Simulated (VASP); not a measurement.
## Rb8Pd4C7 (a cell with a defect): single point with PBE

Crystal: Rb8Pd4C7 (a cell with a defect).

```
CELL_PARAMETERS angstrom
5.39687 9.34765 0.00000
-5.39687 9.34766 0.00000
0.00000 0.00000 5.32707
ATOMIC_POSITIONS crystal
C 0.00026 0.99950 0.53744
C 0.00019 0.49954 0.38304
C 0.00040 0.49943 0.62250
C 0.50030 0.99945 0.38289
C 0.50017 0.99965 0.62235
C 0.50030 0.49949 0.38317
C 0.50016 0.49945 0.62263
Rb 0.16544 0.16468 0.28580
Rb 0.33359 0.33285 0.72836
Rb 0.16544 0.66915 0.28578
Rb 0.33212 0.83357 0.71917
Rb 0.66992 0.16466 0.28566
Rb 0.83430 0.33139 0.71905
Rb 0.66691 0.66618 0.27682
Rb 0.83432 0.83356 0.71909
Pd 0.00027 0.99950 0.96865
Pd 0.00025 0.49950 0.00283
Pd 0.50025 0.99951 0.00267
Pd 0.50025 0.49949 0.00294
```

```json
{
 "Program": "VASP 6.6.1",
 "Task": "single point",
 "Functional": "PBE",
 "Potentials or basis": "VASP PAW PBE potentials, release 64 (C, Rb_sv, Pd)",
 "Cutoff": "520 eV",
 "k mesh": "2 × 2 × 3",
 "Occupations": "methfessel-paxton, width 0.15 eV",
 "Spin": "no spin polarisation",
 "Dipole correction": "no",
 "Further INCAR settings": "LREAL = Auto; ALGO = Fast; EDIFF = 1e-06; NBANDS = 85"
}
```

- Pressure: -1.1 GPa
- Largest force: 1.716 eV/Å
- Band gap on the k mesh: none (metal or under the smearing width)

Forces on the atoms (eV/Å):
```
C   -0.001  0.001  1.716
C    0.014  0.010 -0.108
C   -0.003 -0.004  0.098
C   -0.018  0.009 -0.109
C    0.009 -0.004  0.094
C   -0.003 -0.017 -0.108
C    0.004  0.004  0.099
Rb  -0.001 -0.030 -0.007
Rb  -0.001  0.000 -0.003
Rb  -0.027  0.015 -0.007
Rb   0.075  0.044 -0.004
Rb   0.025  0.015 -0.007
Rb  -0.076  0.044 -0.003
Rb  -0.001  0.000  0.009
Rb  -0.001 -0.086 -0.004
Pd  -0.001  0.001 -1.674
Pd   0.005  0.001  0.005
Pd  -0.002  0.001  0.008
Pd   0.001 -0.005  0.005
```

Stress tensor (GPa, compression positive):
```
 0.53  0.00  0.00
 0.00  0.53  0.00
 0.00  0.00 -4.31
```

Levels at points of the mesh, in eV from the Fermi level:
| k point | band 68 | band 69 | band 70 | band 71 | band 72 | band 73 |
| --- | --- | --- | --- | --- | --- | --- |
| (0.00, 0.00, 0.00) | -1.06 | -0.55 | -0.46 | -0.46 | 0.60 | 1.83 |
| (0.50, 0.00, 0.00) | -1.11 | -0.56 | -0.41 | -0.34 | 0.52 | 1.97 |
| (0.50, 0.50, 0.00) | -1.11 | -0.56 | -0.41 | -0.34 | 0.52 | 1.97 |
| (0.00, 0.50, 0.00) | -1.11 | -0.56 | -0.41 | -0.34 | 0.52 | 1.97 |

Run time: 11 min on 1 thread of Intel(R) Xeon(R) 6975P-C (Granite Rapids) (shared host), peak memory 0.68 GiB.

Caveat: the k mesh is coarse (spacing up to 0.39 Å⁻¹), so the values aren't converged.
